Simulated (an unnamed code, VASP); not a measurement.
# Cross-check of In16Sb3As6P7 (InAs0.40Sb0.19P0.41, zinc blende) between VASP and the unnamed code, part 2 of 2

Aim: how closely do two programs agree when they are given the same cell, functional and k mesh? The cell is invented: As first built, before any earlier steps moved the atoms or strained the cell (in the runner's words): 1x2x2 conventional cells of the InP type (32 atoms: 7 P, 6 As, 16 In, 3 Sb); P/As/Sb share their sites, the best of 600 random draws by like-pair counts in two shells; start lattice by linear mixing of the end members' cells; atoms moved at random by 0.02 A. It may not be a known or stable phase. Of the first pair: The structure shown is the end of the unnamed-code relaxation below.

VASP 6.6.1 and the unnamed code.

So far. Step 3 (VASP: single point, PBE, relaxed cell): The run ends at a pressure of 0.00 GPa, with forces up to 0.019 eV/Å.

### 4. Side by side

Known differences besides the potentials themselves: the data sets hold 524 valence electrons in the unnamed code (on PAW files that the input asks for by source) and 288 in VASP; the cutoff is 710 eV in the unnamed code and 500 eV in VASP (PREC = Accurate, projectors in real space); the unnamed code's pressure holds a Pulay correction, VASP's none. Total energies have different zeros and are not compared.

Both answers:

| quantity | unnamed code | VASP | difference |
| --- | --- | --- | --- |
| pressure (GPa) | 0.01 | 0.00 | +0.01 |
| gap on the k mesh (eV) | 0.919 | 0.917 | +0.002 |

The largest component of a force difference here is 14 meV/Å. A gap on the mesh is an upper bound, since the band edges may lie between its points.

### 5. The unnamed code: relaxation, PBEsol

The two programs are compared at the cell with which this relaxation starts, whose forces are those of its first step. The cell compared in this pair holds 885.02 Å³, against 938.43 Å³ for the pair before.

The structure compared here is the start of the unnamed-code relaxation; VASP solves that cell, so the two are compared at the walk's first step.

The input, input.yaml:

```yaml
crystal:
  lattice:
    - [6.04827, 0.0, 0.0]
    - [0.0, 12.09654, 0.0]
    - [0.0, 0.0, 12.09654]
  atoms:
    - { symbol: P, position: [0.24119, 0.126, 0.37459] }
    - { symbol: P, position: [0.74503, 0.12615, 0.12492] }
    - { symbol: P, position: [0.25976, 0.12133, 0.87367] }
    - { symbol: P, position: [0.25016, 0.37437, 0.62608] }
    - { symbol: P, position: [0.75294, 0.37579, 0.87511] }
    - { symbol: P, position: [0.24771, 0.8753, 0.12648] }
    - { symbol: P, position: [0.7504, 0.87153, 0.37779] }
    - { symbol: As, position: [0.74837, 0.37646, 0.37418] }
    - { symbol: As, position: [0.75359, 0.12446, 0.62747] }
    - { symbol: As, position: [0.75434, 0.62394, 0.12018] }
    - { symbol: As, position: [0.25116, 0.62337, 0.87663] }
    - { symbol: As, position: [0.25126, 0.87439, 0.62344] }
    - { symbol: As, position: [0.7472, 0.87744, 0.8766] }
    - { symbol: In, position: [0.9993, 0.00054, 0.00153] }
    - { symbol: In, position: [0.99941, 0.24702, 0.25276] }
    - { symbol: In, position: [0.49895, 0.999, 0.25006] }
    - { symbol: In, position: [0.49686, 0.24822, 0.00038] }
    - { symbol: In, position: [0.99768, 0.00072, 0.50068] }
    - { symbol: In, position: [0.00658, 0.24958, 0.75017] }
    - { symbol: In, position: [0.49825, 0.002, 0.75083] }
    - { symbol: In, position: [0.50132, 0.25316, 0.50051] }
    - { symbol: In, position: [0.00095, 0.49786, 0.99714] }
    - { symbol: In, position: [0.99836, 0.7502, 0.24822] }
    - { symbol: In, position: [0.4969, 0.50128, 0.24909] }
    - { symbol: In, position: [0.49813, 0.74947, 0.99822] }
    - { symbol: In, position: [0.00292, 0.5024, 0.50176] }
    - { symbol: In, position: [0.00516, 0.74677, 0.75154] }
    - { symbol: In, position: [0.49964, 0.50232, 0.74897] }
    - { symbol: In, position: [0.50279, 0.753, 0.50108] }
    - { symbol: Sb, position: [0.25057, 0.37481, 0.12595] }
    - { symbol: Sb, position: [0.24954, 0.62316, 0.37612] }
    - { symbol: Sb, position: [0.7557, 0.62576, 0.62689] }
kpoints:
  mp_grid: { grid: [3, 2, 2], shift: [0.0, 0.5, 0.5] }
hamiltonian:
  xc: pbesol
scf:
  occupations: { method: fermi_dirac, width: 0.01 }
output:
  forces: true
  stress: true
relax:
  f_tol: 0.02
  max_steps: 45
  cell: { stress_tol: 0.1 }
```

Launch:

```
> dft run input.yaml --threads 8 --pin off --max-ram 15360MiB --backend cpu --events-out ev --progress --plain --runs-dir out
```

Numbers of over 12 decimals in the logs are rounded to 6 here.

The log of the run:

```text
[...]
Crystal: 32 atoms, lattice volume = 885.021 Å³
Basis set: ecut = 420 eV, 17293 PW (Γ), exchange–correlation on 90×162×162 points (8 copies of the dense FFT grid, shifted against one another)
Bands: 227, of which v1, the nominal top of the filled ones, is band 189 counted from 1 (188 counted from 0)
Symmetry: 1 space group operations
[...]
- { symbol: In, position: [0.00979768, 0.482239, 0.505866] }
    - { symbol: In, position: [0.012435, 0.757029, 0.755929] }
    - { symbol: In, position: [0.487113, 0.486411, 0.755951] }
    - { symbol: In, position: [0.510141, 0.768334, 0.496445] }
    - { symbol: Sb, position: [0.249949, 0.370824, 0.122636] }
    - { symbol: Sb, position: [0.247640, 0.628208, 0.374490] }
    - { symbol: Sb, position: [0.748061, 0.623432, 0.627725] }
[key lines of the parts left out:]
SCF converged after 5 iterations
Free energy (F): -141694.374904 eV
Fermi energy:    7.703997 eV
P = ⅓ Tr σ = -0.0011 GPa (-0.011 kbar)
```

The job ended after 1.8 min (8 threads of Intel Xeon at 2.70GHz, shared host; peak memory 5.3 GiB).

### 6. VASP: single point, PBEsol, start cell, pair 2

The same cell, functional, mesh and smearing now go to VASP, with its own data sets.

The input, INCAR:

```
SYSTEM = In16Sb3As6P7
PREC = Accurate
ENCUT = 400
EDIFF = 1E-06
NELM = 120
ISMEAR = -1
SIGMA = 0.01
LREAL = Auto
ALGO = Normal
GGA = PS
NBANDS = 168
LORBIT = 11
LWAVE = .FALSE.
LCHARG = .FALSE.
ISIF = 2
ISYM = 0
LASPH = .TRUE.
GGA_COMPAT = .FALSE.
EFERMI = MIDGAP
KPAR = 4
```

The input, POSCAR:

```
In16Sb3As6P7
1.0
    6.0482700000      0.0000000000      0.0000000000
    0.0000000000     12.0965400000      0.0000000000
    0.0000000000      0.0000000000     12.0965400000
P As In Sb
7 6 16 3
Direct
    0.2411929362      0.1260029728      0.3745864520
    0.7450229570      0.1261517756      0.1249200185
    0.2597602290      0.1213322157      0.8736713143
    0.2501541763      0.3743715145      0.6260798542
    0.7529425770      0.3757934087      0.8751097421
    0.2477071956      0.8752998791      0.1264824487
    0.7503963943      0.8715302062      0.3777939808
    0.7483627550      0.3764630217      0.3741813775
    0.7535873895      0.1244570762      0.6274686811
    0.7543479375      0.6239387461      0.1201831267
    0.2511627292      0.6233683351      0.8766308382
    0.2512619311      0.8743905282      0.6234427365
    0.7472053992      0.8774409873      0.8765977709
    0.9992940130      0.0005373437      0.0015293629
    0.9994097486      0.2470210490      0.2527582267
    0.4989525931      0.9989964072      0.2500632412
    0.4968528191      0.2482197389      0.0003802740
    0.9976737150      0.0007192139      0.5006803598
    0.0065803941      0.2495837653      0.7501731900
    0.4982581796      0.0020005721      0.7508262693
    0.5013169055      0.2531633012      0.5005067565
    0.0009424182      0.4978613719      0.9971363712
    0.9983681284      0.7501979905      0.2482197389
    0.4969024200      0.5012838382      0.2490877557
    0.4981259104      0.7494705097      0.9982193255
    0.0029264567      0.5023998598      0.5017633141
    0.0051584999      0.7467672574      0.7515372164
    0.4996470065      0.5023171915      0.7489662333
    0.5027884007      0.7530004448      0.5010771675
    0.2505675177      0.3748096563      0.1259533718
    0.2495424311      0.6231616644      0.3761240818
    0.7557036971      0.6257574480      0.6268900033
```

The input, KPOINTS:

```
Points of the shifted mesh
12
Reciprocal
 0.0000000000  0.2500000000  0.2500000000 1
 0.0000000000  0.2500000000  0.7500000000 1
 0.0000000000  0.7500000000  0.2500000000 1
 0.0000000000  0.7500000000  0.7500000000 1
 0.3333333333  0.2500000000  0.2500000000 1
 0.3333333333  0.2500000000  0.7500000000 1
 0.3333333333  0.7500000000  0.2500000000 1
 0.3333333333  0.7500000000  0.7500000000 1
 0.6666666667  0.2500000000  0.2500000000 1
 0.6666666667  0.2500000000  0.7500000000 1
 0.6666666667  0.7500000000  0.2500000000 1
 0.6666666667  0.7500000000  0.7500000000 1
```

Potentials, in the order of the species: P, As, In_d and Sb (PBE family, release 64).

Launch:

```
> mpirun -np 4 vasp_std
```

The log of the run:

```text
[banner, memory and clock lines left out]
running    4 mpi-ranks, on    1 nodes
[...]
|                                                                             |
|               ----> ADVICE to this user running VASP <----                  |
|                                                                             |
|     You enforced a specific xc type in the INCAR file but a different       |
|     [... a line on the potential file left out ...]
|     I HOPE YOU KNOW WHAT YOU ARE DOING!                                     |
|                                                                             |

 LDA part: xc-table for (Slater+PW92), standard interpolation
 POSCAR, INCAR and KPOINTS ok, starting setup
[...]
entering main loop
       N       E                     dE             d eps       ncg     rms          rms(c)
DAV:   1     0.292843067115E+04    0.29284E+04   -0.10471E+05  4032   0.160E+03
DAV:   2     0.366700297099E+03   -0.25617E+04   -0.25091E+04  4032   0.459E+02
DAV:   3    -0.985638128954E+02   -0.46526E+03   -0.44029E+03  4544   0.214E+02
DAV:   4    -0.139139356150E+03   -0.40576E+02   -0.40048E+02  4832   0.613E+01
[...]
DAV:  13    -0.135840632731E+03   -0.79591E-05   -0.10065E-04  5200   0.326E-02    0.560E-02
DAV:  14    -0.135840638231E+03   -0.55004E-05   -0.17555E-05  5056   0.187E-02    0.130E-02
DAV:  15    -0.135840637950E+03    0.28084E-06   -0.35803E-06  3624   0.751E-03
   1 F= -.13584064E+03 E0= -.13584064E+03  d E =0.000000E+00
```

Parts of OUTCAR (step 6):

```text
  Total        8.1232027      7.9257845      8.3898277      0.4556978      0.8200019     -1.2928836
  in kB       14.7056549     14.3482634     15.1883334      0.8249621      1.4844718     -2.3405424
  external PRESSURE =      14.7474172 kB  Pullay stress =       0.0000000 kB

 POSITION                                       TOTAL-FORCE (eV/Angst)
 -----------------------------------------------------------------------------------
      1.45880      1.52420      4.53120         0.483381     -0.236540      0.259072
      4.50610      1.52600      1.51110         0.217872     -0.185052      0.110441
      1.57110      1.46770     10.56840        -0.519985      0.354130      0.286831
      1.51300      4.52860      7.57340         0.038419      0.121392     -0.006324
      4.55400      4.54580     10.58580        -0.221429     -0.272735     -0.176335
      1.49820     10.58810      1.53000         0.069727     -0.032076     -0.152879
      4.53860     10.54250      4.57000         0.021177      0.464796     -0.378175
      4.52630      4.55390      4.52630         0.196614      0.007371      0.111453
      4.55790      1.50550      7.59020        -0.224761      0.223017     -0.198527
      4.56250      7.54750      1.45380        -0.244337      0.118855      0.263510
      1.51910      7.54060     10.60420         0.012309      0.033552     -0.083694
      1.51970     10.57710      7.54150        -0.098943      0.241420      0.331589
      4.51930     10.61400     10.60380         0.253211     -0.231935     -0.216400
      6.04400      0.00650      0.01850         0.289120      0.323616      0.277911
[...]
-----------------------------------------------------------------------------------
    total drift:                                0.010609      0.016769      0.001426

  FREE ENERGIE OF THE ION-ELECTRON SYSTEM (eV)
  ---------------------------------------------------
  free  energy   TOTEN  =      -135.8406379504 eV

  energy  without entropy=     -135.8406379504  energy(sigma->0) =     -135.84063795

[... 1 part as in an earlier step ...]

[... 2 further parts left out ...]
[key lines of the parts left out:]
E-fermi :   5.3520
```

The run ends at a pressure of 1.47 GPa, with forces up to 2.3 eV/Å.

### 7. Differences

What differs besides the data sets and the points named for the pairs above, as far as they apply: the data sets hold 378 valence electrons in the unnamed code (on its default PAW (the set named soft_2) files) and 288 in VASP; the cutoff is 420 eV in the unnamed code and 400 eV in VASP (PREC = Accurate, projectors in real space); the unnamed code makes its cores anew for this functional, VASP keeps those of its PBE data sets. Total energies have different zeros and are not compared.

Forces on 10 of the 32 atoms, those with the largest forces and the largest differences (eV/Å; atoms numbered as in POSCAR):

```csv
atom,"unnamed code x, y, z","VASP x, y, z"
In15,"-0.858, -0.891, 0.386","-0.855, -0.901, 0.386"
In17,"1.126, -0.821, -1.125","1.127, -0.825, -1.127"
In20,"-0.094, -0.110, -0.034","-0.102, -0.103, -0.029"
In22,"-0.941, 0.336, -0.813","-0.945, 0.325, -0.815"
In23,"-0.642, 1.017, -0.553","-0.640, 1.023, -0.551"
In24,"1.832, 0.102, -0.140","1.829, 0.104, -0.141"
In26,"0.056, -2.276, 0.263","0.057, -2.279, 0.267"
In27,"0.736, 1.290, 0.977","0.734, 1.288, 0.977"
In28,"-0.681, -1.541, 0.813","-0.679, -1.548, 0.811"
Sb32,"-0.444, 0.095, -0.221","-0.437, 0.103, -0.218"
```

The forces differ by 3.6 meV/Å r.m.s., which is 0.6 % of the r.m.s. force of 0.561 eV/Å (both taken over all components).

### 8. The unnamed code: relaxation, PBEsol

This run makes the geometry at which the two programs are then compared. The cell compared in this pair holds 895.92 Å³, against 885.02 Å³ for the pair before.

The structure compared here is the end of the unnamed-code relaxation.

This is the run of step 5 again, met here at its other cell.

### 9. VASP: single point, PBEsol, relaxed cell, pair 3

The same cell, functional, mesh and smearing now go to VASP, with its own data sets.

Edit INCAR of step 6 so:

```diff
@@ -2,3 +2,3 @@
 PREC = Accurate
-ENCUT = 400
+ENCUT = 500
 EDIFF = 1E-06
```

The input, POSCAR:

```
In16Sb3As6P7
1.0
    6.0738400000      0.0002020000     -0.0007190000
    0.0004030000     12.1497680000      0.0013550000
   -0.0014380000      0.0013550000     12.1405520000
P As In Sb
7 6 16 3
Direct
    0.2505700000      0.1209000000      0.3747900000
    0.7504300000      0.1197100000      0.1246100000
    0.2512100000      0.1246400000      0.8764100000
    0.2511600000      0.3646800000      0.6302900000
    0.7497300000      0.3687800000      0.8728900000
    0.2503000000      0.8820500000      0.1246900000
    0.7508900000      0.8853400000      0.3693200000
    0.7501600000      0.3650200000      0.3783900000
    0.7511400000      0.1258600000      0.6255700000
    0.7515600000      0.6317300000      0.1209500000
    0.2515800000      0.6244000000      0.8768800000
    0.2501200000      0.8832900000      0.6253800000
    0.7505200000      0.8799000000      0.8795700000
    0.0081200000      0.0047800000      0.0030900000
    0.9907000000      0.2349000000      0.2541600000
    0.4969500000      0.0028700000      0.2478300000
    0.5187900000      0.2391200000      0.9934500000
    0.9980200000      0.0025400000      0.4949900000
    0.0050000000      0.2479600000      0.7543000000
    0.4971600000      0.0052600000      0.7537500000
    0.4848100000      0.2449200000      0.5016000000
    0.9794600000      0.5019400000      0.9908900000
    0.9906500000      0.7648200000      0.2427400000
    0.5291200000      0.5003200000      0.2499400000
    0.4888300000      0.7555800000      0.0035200000
    0.0098000000      0.4822400000      0.5058700000
    0.0124400000      0.7570300000      0.7559300000
    0.4871100000      0.4864100000      0.7559500000
    0.5101400000      0.7683300000      0.4964400000
    0.2499500000      0.3708200000      0.1226400000
    0.2476400000      0.6282100000      0.3744900000
    0.7480600000      0.6234300000      0.6277200000
```

KPOINTS is that of step 6.

Launch:

```
> mpirun -np 4 vasp_std
```

The log of the run:

```text
[banner, memory and clock lines left out]
running    4 mpi-ranks, on    1 nodes
[...]
[... a notice as in an earlier step ...]

 LDA part: xc-table for (Slater+PW92), standard interpolation
 POSCAR, INCAR and KPOINTS ok, starting setup
[...]
entering main loop
       N       E                     dE             d eps       ncg     rms          rms(c)
DAV:   1     0.319209633977E+04    0.31921E+04   -0.11799E+05  4032   0.186E+03
DAV:   2     0.437173607473E+03   -0.27549E+04   -0.27040E+04  4032   0.513E+02
DAV:   3    -0.894470626420E+02   -0.52662E+03   -0.49649E+03  4448   0.230E+02
DAV:   4    -0.140483604800E+03   -0.51037E+02   -0.50329E+02  4928   0.673E+01
[...]
DAV:  14    -0.137535885588E+03    0.22658E-05   -0.19965E-05  5008   0.291E-02    0.103E-02
DAV:  15    -0.137535886805E+03   -0.12175E-05   -0.65227E-06  4016   0.101E-02    0.804E-03
DAV:  16    -0.137535886669E+03    0.13635E-06   -0.10028E-06  2328   0.699E-03
   1 F= -.13753589E+03 E0= -.13753589E+03  d E =0.000000E+00
```

Parts of OUTCAR (step 9):

```text
  Total        0.1086492      0.2172216      0.2153830      0.0175268     -0.1745214      0.0635506
  in kB        0.1942975      0.3884578      0.3851699      0.0313433     -0.3120970      0.1136477
  external PRESSURE =       0.3226417 kB  Pullay stress =       0.0000000 kB

 POSITION                                       TOTAL-FORCE (eV/Angst)
 -----------------------------------------------------------------------------------
      1.52143      1.46947      4.55014         0.001028      0.006069     -0.000081
      4.55786      1.45477      1.51246        -0.003238      0.012377     -0.014148
      1.52460      1.51559     10.64009        -0.009039     -0.008097      0.007426
      1.52475      4.43168      7.65238        -0.003202      0.001644      0.001750
      4.55263      4.48193     10.59733         0.000787     -0.007070     -0.002814
      1.52046     10.71692      1.51482        -0.001135      0.001374     -0.000564
      4.56061     10.75733      4.48441         0.000515     -0.002774      0.002494
      4.55595      4.43557      4.59382        -0.002295     -0.001505     -0.003163
      4.56146      1.53017      7.59440        -0.003341     -0.001653      0.004109
      4.56494      7.67569      1.46872        -0.001329     -0.000077      0.000296
      1.52705      7.58755     10.64647         0.002166      0.003690      0.003550
      1.51865     10.73267      7.59348        -0.001252     -0.000418     -0.002190
      4.55763     10.69192     10.67912        -0.004375     -0.001492     -0.001858
      0.04932      0.05808      0.03751         0.009088      0.004980      0.006694
[...]
-----------------------------------------------------------------------------------
    total drift:                                0.007469     -0.008241     -0.011631

  FREE ENERGIE OF THE ION-ELECTRON SYSTEM (eV)
  ---------------------------------------------------
  free  energy   TOTEN  =      -137.5358866690 eV

  energy  without entropy=     -137.5358866690  energy(sigma->0) =     -137.53588667

[... 1 part as in an earlier step ...]

[... 2 further parts left out ...]
[key lines of the parts left out:]
E-fermi :   5.2467
```

The run ends at a pressure of 0.03 GPa, with forces up to 0.019 eV/Å.

### 10. Comparison

What differs besides the data sets and the points named for the pairs above, as far as they apply: the data sets hold 378 valence electrons in the unnamed code (on its default PAW (the set named soft_2) files) and 288 in VASP; the cutoff is 420 eV in the unnamed code and 500 eV in VASP (PREC = Accurate, projectors in real space). Total energies have different zeros and are not compared.

Both answers:

| quantity | unnamed code | VASP | difference |
| --- | --- | --- | --- |
| pressure (GPa) | 0.00 | 0.03 | -0.03 |
| gap on the k mesh (eV) | 1.018 | 1.014 | +0.004 |

The largest component of a force difference here is 13 meV/Å. A gap on the mesh is an upper bound, since the band edges may lie between its points.

### 11. Summary of results

```json
{"difference in gap on the k mesh (single point, PBE, relaxed cell)": "0.0020 eV", "r.m.s. force difference (single point, PBEsol, start cell, pair 2)": "0.65 % of the r.m.s. force", "difference in gap on the k mesh (single point, PBEsol, relaxed cell, pair 3)": "0.0042 eV"}
```

The r.m.s. force difference is 0.65 % of the r.m.s. force (single point, PBEsol, start cell, pair 2), within the 3 % picked in this series as the mark of a large difference. The data sets hold unlike numbers of valence electrons (524 in the unnamed code and 288 in VASP and 378 in the unnamed code and 288 in VASP), so part of the differences may come from the potentials. 1 further pair of this series is not shown here. Such differences can come from data sets, numerical settings and the points named under the comparisons, not from the functional's error against experiment.

[Lines on the potential files, build, host, timing and source positions are cut from VASP's logs without a mark.]

[Logs are printed without paths, hosts, clocks, repeated set-up lines and the standing remarks that a program may print on its own settings, such as how far it seeks lower states.]

[Hosts, paths, dates, database ids (printed as entryN), source tags and the programs' standing remarks are cut or masked in the printed files.]

[VASP runs that did not converge can be left out without a line of their own.]
